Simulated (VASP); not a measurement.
# Sn8Se15 (a cell with a defect) in VASP: single point with PBE

Aim: the single point of Sn8Se15 (a cell with a defect) with PBE.

Everything below comes from runs of VASP 6.6.1. Logs are shortened: lines on timing, memory, paths and dates and some standing lists are left out, and cuts for length are marked.

## Step 1: The cell of the first run

The cell holds a defect, 23 atoms: a = 7.714 Å, b = 7.714 Å, c = 12.418 Å, α = 90.00°, β = 90.00°, γ = 120.00°.

## Step 2: Single point, PBE

Input file INCAR:

```
PREC = Accurate
ENCUT = 520
EDIFF = 1E-6
ISMEAR = -1
SIGMA = 0.1
LREAL = Auto
LASPH = True
NELM = 60
ALGO = Normal
ISIF = 2
LWAVE = False
LCHARG = False
GGA = PE
NBANDS = 118
```

Input file KPOINTS:

```
regular mesh
0
Gamma
  2 2 1
```

Input file POSCAR:

```
Sn8Se15
1.0
    7.7144734200      0.0000008200      0.0000000000
   -3.8572360000      6.6809303600      0.0000000000
    0.0000000000      0.0000000000     12.4177280000
Sn Se
8 15
Direct
    0.0171731254      0.0078770445     -0.0044318091
   -0.0145982568     -0.0080565109      0.5033086568
    0.0164687362      0.5075656838     -0.0019025219
   -0.0341666461      0.4822259557      0.5401449444
    0.5166341131      0.0079645459     -0.0007198579
    0.4674401611     -0.0375313571      0.4843690408
    0.5168732344      0.5074358500     -0.0004731139
    0.4671866098      0.5032247660      0.4843700071
    0.1791165442      0.3367390067      0.1261333796
    0.3187204864      0.1587296501      0.3681152462
    0.1941391173      0.3222398266      0.6352409233
    0.3578421062      0.1782977284      0.8705930747
    0.1792714281      0.8410493075      0.1261559280
    0.2594419074      0.6289292899      0.3737527509
    0.1946434092      0.8708337802      0.6351774656
    0.3480844265      0.6731779067      0.8714825288
    0.6864574109      0.3424230330      0.1269940846
    0.8099680129      0.1565143295      0.3810197808
    0.8497612657      0.1753099105      0.8683350932
    0.6834904243      0.8413236086      0.1260027599
    0.8098058805      0.6523593424      0.3807304364
    0.6485725737      0.8231785353      0.6270555290
    0.8500255960      0.6732621148      0.8683725396
```

Potentials or basis: VASP PAW PBE potentials, release 64 (Sn_d, Se).

Started as:

```sh
cat potpaw_PBE.64/Sn_d/POTCAR potpaw_PBE.64/Se/POTCAR > POTCAR
mpirun -np 1 vasp_std > vasp.out
```

OUTCAR:

```text
PREC = Accurate
   ENCUT = 520
   EDIFF = 1E-6
   ISMEAR = -1
   LREAL = Auto
   LASPH = True
   NELM = 60
   ISIF = 2
   GGA = PE

 ion  position               nearest neighbor table
   1  0.017  0.008  0.996-   9 2.73  13 2.73  23 2.74  19 2.74  12 2.75  20 2.76
   2  0.985  0.992  0.503-  22 2.72  21 2.73  18 2.73  11 2.77  15 2.77  10 2.79
   3  0.016  0.508  0.998-  16 2.72  17 2.72   9 2.74  13 2.74  23 2.74  19 2.74
   4  0.966  0.482  0.540-  14 2.85  11 2.86  15 2.86  18 2.94  21 2.94
   5  0.517  0.008  0.999-  12 2.72  20 2.73  17 2.74  16 2.74  13 2.75  19 2.76
   6  0.467  0.962  0.484-  18 2.63  15 2.64  14 2.64  10 2.73  22 2.78   8 3.54
   7  0.517  0.507  1.000-  12 2.72  20 2.73  17 2.74  16 2.74   9 2.75  23 2.76
   8  0.467  0.503  0.484-  21 2.63  14 2.64  11 2.64  10 2.72  22 2.78   6 3.54
   9  0.179  0.337  0.126-   1 2.73   3 2.74   7 2.75
  10  0.319  0.159  0.368-   8 2.72   6 2.73   2 2.79
  11  0.194  0.322  0.635-   8 2.64   2 2.77   4 2.86
  12  0.358  0.178  0.871-   5 2.72   7 2.72   1 2.75
  13  0.179  0.841  0.126-   1 2.73   3 2.74   5 2.75
  14  0.259  0.629  0.374-   8 2.64   6 2.64   4 2.85
  15  0.195  0.871  0.635-   6 2.64   2 2.77   4 2.86
  16  0.348  0.673  0.871-   3 2.72   5 2.74   7 2.74
  17  0.686  0.342  0.127-   3 2.72   7 2.74   5 2.74
  18  0.810  0.157  0.381-   6 2.63   2 2.73   4 2.94
  19  0.850  0.175  0.868-   1 2.74   3 2.74   5 2.76
  20  0.683  0.841  0.126-   5 2.73   7 2.73   1 2.76
  21  0.810  0.652  0.381-   8 2.63   2 2.73   4 2.94
  22  0.649  0.823  0.627-   2 2.72   8 2.78   6 2.78
  23  0.850  0.673  0.868-   1 2.74   3 2.74   7 2.76

  LATTYP: Found a hexagonal cell.
 ALAT       =     7.7144734200
 C/A-ratio  =     1.6096663147

  Lattice vectors:

 A1 = (   7.7144734200,   0.0000008200,   0.0000000000)
 A2 = (  -3.8572360000,   6.6809303600,   0.0000000000)
 A3 = (   0.0000000000,   0.0000000000,  12.4177280000)

Analysis of symmetry for initial positions (statically):
=====================================================================
 Subroutine PRICEL returns:
 Original cell was already a primitive cell.

 Routine SETGRP: Setting up the symmetry group for a
 hexagonal supercell.

 Subroutine GETGRP returns: Found  1 space group operations
 (whereof  1 operations were pure point group operations)
 out of a pool of 24 trial point group operations.

The static configuration has the point symmetry C_1 .

Analysis of symmetry for dynamics (positions and initial velocities):
=====================================================================
 Subroutine PRICEL returns:
 Original cell was already a primitive cell.

 Routine SETGRP: Setting up the symmetry group for a
 hexagonal supercell.

 Subroutine GETGRP returns: Found  1 space group operations
 (whereof  1 operations were pure point group operations)
 out of a pool of 24 trial point group operations.

The dynamic configuration has the point symmetry C_1 .

 Subroutine INISYM returns: Found  1 space group operations
 (whereof  1 operations are pure point group operations),
 and found     1 'primitive' translations

----------------------------------------------------------------------------------------

                                     Primitive cell

  volume of cell :     640.0080

  direct lattice vectors                    reciprocal lattice vectors
     7.714473420  0.000000820  0.000000000     0.129626468  0.074839858  0.000000000
    -3.857236000  6.680930360  0.000000000    -0.000000016  0.149679743  0.000000000
     0.000000000  0.000000000 12.417728000     0.000000000  0.000000000  0.080530029

  length of vectors
     7.714473420  7.714473413 12.417728000     0.149679743  0.149679743  0.080530029

  position of ions in fractional coordinates (direct lattice)
     0.017173125  0.007877044  0.995568191
     0.985401743  0.991943489  0.503308657
     0.016468736  0.507565684  0.998097478
     0.965833354  0.482225956  0.540144944
     0.516634113  0.007964546  0.999280142
     0.467440161  0.962468643  0.484369041
[... 15 lines left out ...]
     0.648572574  0.823178535  0.627055529
     0.850025596  0.673262115  0.868372540

  ion indices of the primitive-cell ions
   primitive index   ion index
                 1           1
                 2           2
                 3           3
                 4           4
                 5           5
                 6           6
[... 15 lines left out ...]
                22          22
                23          23

----------------------------------------------------------------------------------------

 KPOINTS: regular mesh

Automatic generation of k-mesh.
 Grid dimensions read from file:
 generate k-points for:    2    2    1

 Generating k-lattice:

  Cartesian coordinates                     Fractional coordinates (reciprocal lattice)
     0.064813234  0.037419929  0.000000000     0.500000000  0.000000000  0.000000000
    -0.000000008  0.074839871  0.000000000     0.000000000  0.500000000  0.000000000
     0.000000000  0.000000000  0.080530029     0.000000000  0.000000000  1.000000000

  Length of vectors
     0.074839871  0.074839871  0.080530029

  Shift w.r.t. Gamma in fractional coordinates (k-lattice)
     0.000000000  0.000000000  0.000000000

 Subroutine IBZKPT returns following result:
 ===========================================

 Found      4 irreducible k-points:

 Following reciprocal coordinates:
            Coordinates               Weight
  0.000000  0.000000  0.000000      1.000000
  0.500000 -0.000000  0.000000      1.000000
 -0.000000  0.500000  0.000000      1.000000
  0.500000  0.500000  0.000000      1.000000
   k-points           NKPTS =      4   k-points in BZ     NKDIM =      4   number of bands    NBANDS=    118
   number of dos      NEDOS =    301   number of ions     NIONS =     23
   total plane-waves  NPLWV = 345600
   dimension x,y,z NGX =    60 NGY =   60 NGZ =   96
   dimension x,y,z NGXF=   120 NGYF=  120 NGZF=  192
   ions per type =               8  15
   NGX,Y,Z   is equivalent  to a cutoff of  12.93, 12.93, 12.85 a.u.
   NGXF,Y,Z  is equivalent  to a cutoff of  25.86, 25.86, 25.70 a.u.
 SYSTEM =  unknown system
   PREC   = accura    normal or accurate (medium, high low for compatibility)
   ISTART =      0    job   : 0-new  1-cont  2-samecut
   ICHARG =      2    charge: 1-file 2-atom 10-const
   ISPIN  =      1    spin polarized calculation?
   LNONCOLLINEAR =      F non collinear calculations
   LSORBIT =      F    spin-orbit coupling
   LASPH  =      T    aspherical Exc in radial PAW
   ENCUT  =  520.0 eV  38.22 Ry    6.18 a.u.  14.34 14.34 23.09*2*pi/ulx,y,z
   NELM   =     60;   NELMIN=  2; NELMDL= -5     # of ELM steps
   EDIFF  = 0.1E-05   stopping-criterion for ELM
   LREAL  =      T    real-space projection
   EDIFFG = 0.1E-04   stopping-criterion for IOM
   NSW    =      0    number of steps for IOM
   IBRION =     -1    ionic relax: 0-MD 1-quasi-New 2-CG
   NFREE  =      0    steps in history (QN), initial steepest desc. (CG)
   ISIF   =      2    stress and relaxation
   ISYM   =      2    0-nonsym 1-usesym 2-fastsym
   POTIM  = 0.5000    time-step for ionic-motion
   TEBEG  =    0.0;   TEEND  =   0.0 temperature during run
   PSTRESS=    0.0 pullay stress
   NELECT =     202.0000    total number of electrons
   NUPDOWN=      -1.0000    fix difference up-down
   EMIN   =  10.00;   EMAX   =-10.00  energy-range for DOS
   EFERMI =   0.00;   METHOD = LEGACY
   ISMEAR =    -1;   SIGMA  =   0.10  broadening in eV -4-tet -1-fermi 0-gaus
   EFERMI_NEDOS =   21; number of points for ismear=-14 and -15
   IALGO  =     38    algorithm
   IMIX   =      4    mixing-type and parameters
     AMIX     =   0.40;   BMIX     =  1.00
     AMIX_MAG =   1.60;   BMIX_MAG =  1.00
  volume/ion in A,a.u.               =      27.83       187.78
  Fermi-wavevector in a.u.,A,eV,Ry     =   1.114629  2.106342 16.903834  1.242397
  Thomas-Fermi vector in A             =   2.251225
   LORBIT       =      0    0 simple, 1 ext, 2 COOP (PROOUT), +10 PAW based schemes
   GGA     = PE    functional components
   LHFCALC =     F    Hartree Fock is set to
   AEXX    =    0.0000 exact exchange contribution
   IVDW    =     0    specifies the selected vdW correction
   LEPSILON=     F    determine dielectric tensor
   LRPA    =     F    only Hartree local field effects (RPA)
 non-spin polarized calculation
  energy-cutoff  :      520.00
  volume of cell :      640.01
 maximum number of plane-waves:     17261
 NGX is ok and might be reduce to    60
   NGX = 29   NGY = 29   NGZ = 47

 number of electron     201.9999980 magnetization

 Free energy of the ion-electron system (eV)
  ---------------------------------------------------
  ext. energy  EPLUGINS =         0.00000000
  ---------------------------------------------------
  free energy    TOTEN  =       -89.64174397 eV

  energy without entropy =      -89.50123386  energy(sigma->0) =      -89.57148892

 E-fermi :   4.0645     XC(G=0):  -9.1056

 val. band max:        3.9743210514   @ k =   0.5000   0.5000   0.0000
 cond. band min:       4.1089123916   @ k =   0.0000   0.0000   0.0000
 fundamental gap:      0.1345913402
 Fermi energy:         4.0645047225

 k-point     1 :       0.0000    0.0000    0.0000
  band No.  band energies     occupation
      1     -17.9331      2.00000
      2     -17.8925      2.00000
      3     -17.8826      2.00000
      4     -17.8476      2.00000
      5     -17.8350      2.00000
      6     -17.8341      2.00000
[... 105 lines left out ...]
    112       7.1490      0.00000
    113       7.1745      0.00000

 k-point     2 :       0.5000   -0.0000    0.0000
  band No.  band energies     occupation
      1     -17.9325      2.00000
      2     -17.8912      2.00000
      3     -17.8814      2.00000
      4     -17.8456      2.00000
      5     -17.8347      2.00000
      6     -17.8332      2.00000
[... 105 lines left out ...]
    112       7.4801      0.00000
    113       7.5746      0.00000

 k-point     3 :      -0.0000    0.5000    0.0000
  band No.  band energies     occupation
      1     -17.9290      2.00000
      2     -17.8953      2.00000
      3     -17.8685      2.00000
      4     -17.8444      2.00000
      5     -17.8379      2.00000
      6     -17.8343      2.00000
[... 105 lines left out ...]
    112       7.5742      0.00000
    113       7.6760      0.00000

 k-point     4 :       0.5000    0.5000    0.0000
  band No.  band energies     occupation
      1     -17.9290      2.00000
      2     -17.8953      2.00000
      3     -17.8685      2.00000
      4     -17.8437      2.00000
      5     -17.8387      2.00000
      6     -17.8343      2.00000
[... 105 lines left out ...]
    112       7.5729      0.00000
    113       7.6792      0.00000
 [bands above 113 left out]

------------------------ aborting loop because EDIFF is reached ----------------------------------------

  FORCE on cell =-STRESS in cart. coord.  units (eV):
  Direction    XX          YY          ZZ          XY          YZ          ZX
  --------------------------------------------------------------------------------------
  -------------------------------------------------------------------------------------
  Total        8.1112154     10.3874366      3.6734906     -1.9691497      0.4521497      0.7415789
  in kB       20.3053798     26.0036054      9.1961091     -4.9295118      1.1318983      1.8564469
  external PRESSURE =      18.5016981 kB  Pullay stress =       0.0000000 kB

 VOLUME and BASIS-vectors are now :
 -----------------------------------------------------------------------------
  energy-cutoff  :      520.00
  volume of cell :      640.01
      direct lattice vectors                 reciprocal lattice vectors
     7.714473420  0.000000820  0.000000000     0.129626468  0.074839858  0.000000000
    -3.857236000  6.680930360  0.000000000    -0.000000016  0.149679743  0.000000000
     0.000000000  0.000000000 12.417728000     0.000000000  0.000000000  0.080530029

 POSITION                                       TOTAL-FORCE (eV/Angst)
 -----------------------------------------------------------------------------------
      0.10210      0.05263     12.36270        -0.009657      0.005454     -0.013141
      3.77570      6.62711      6.24995         0.009297      0.002431      0.002335
     -1.83075      3.39101     12.39410         0.005968     -0.002164     -0.007049
      5.59084      3.22172      6.70737        -0.019468     -0.003048      0.004099
      3.95484      0.05321     12.40879         0.006703     -0.000231      0.000474
     -0.10641      6.43019      6.01476        -0.008697      0.003355      0.002239
[... 15 lines left out ...]
      1.82820      5.49960      7.78661        -0.002406      0.002764      0.004082
      3.96057      4.49802     10.78321        -0.002002     -0.002544     -0.015870
 -----------------------------------------------------------------------------------
    total drift:                                0.015972      0.004639     -0.009948

  FREE ENERGIE OF THE ION-ELECTRON SYSTEM (eV)
  ---------------------------------------------------
  free  energy   TOTEN  =       -89.6417439702 eV

  energy  without entropy=      -89.5012338617  energy(sigma->0) =      -89.57148892
```

Wall time 10 min (1 thread of Intel Xeon Platinum 8259CL at 2.50GHz (Skylake/Cascade Lake), shared host); peak memory 0.76 GiB.

Results:

| Property | Result |
| --- | --- |
| Free energy | -89.6417 eV |
| Pressure | 1.9 GPa |
| Largest force | 0.028 eV/Å |
| Band gap on the k mesh | 0.13 eV |

Forces on the atoms (eV/Å):
```
Sn  -0.010  0.005 -0.013
Sn   0.009  0.002  0.002
Sn   0.006 -0.002 -0.007
Sn  -0.019 -0.003  0.004
Sn   0.007  0.000  0.000
Sn  -0.009  0.003  0.002
Sn   0.005 -0.003 -0.002
Sn   0.014 -0.002  0.002
Se   0.007 -0.003  0.016
Se   0.004 -0.001 -0.004
Se   0.001 -0.014  0.020
Se   0.001  0.002 -0.017
Se  -0.003  0.005  0.013
Se  -0.010  0.000 -0.018
Se  -0.012  0.010  0.024
Se   0.004  0.009 -0.019
Se  -0.007 -0.001  0.018
Se   0.015 -0.007 -0.015
Se   0.004  0.003 -0.015
Se  -0.005 -0.012  0.023
Se   0.002  0.010 -0.003
Se  -0.002  0.003  0.004
Se  -0.002 -0.003 -0.016
```

Caveat: the k points lie up to 0.51 Å⁻¹ apart; semilocal functionals underestimate gaps, and a narrow one can read as zero; spin-orbit coupling is left out, which moves the levels of the heavy elements.
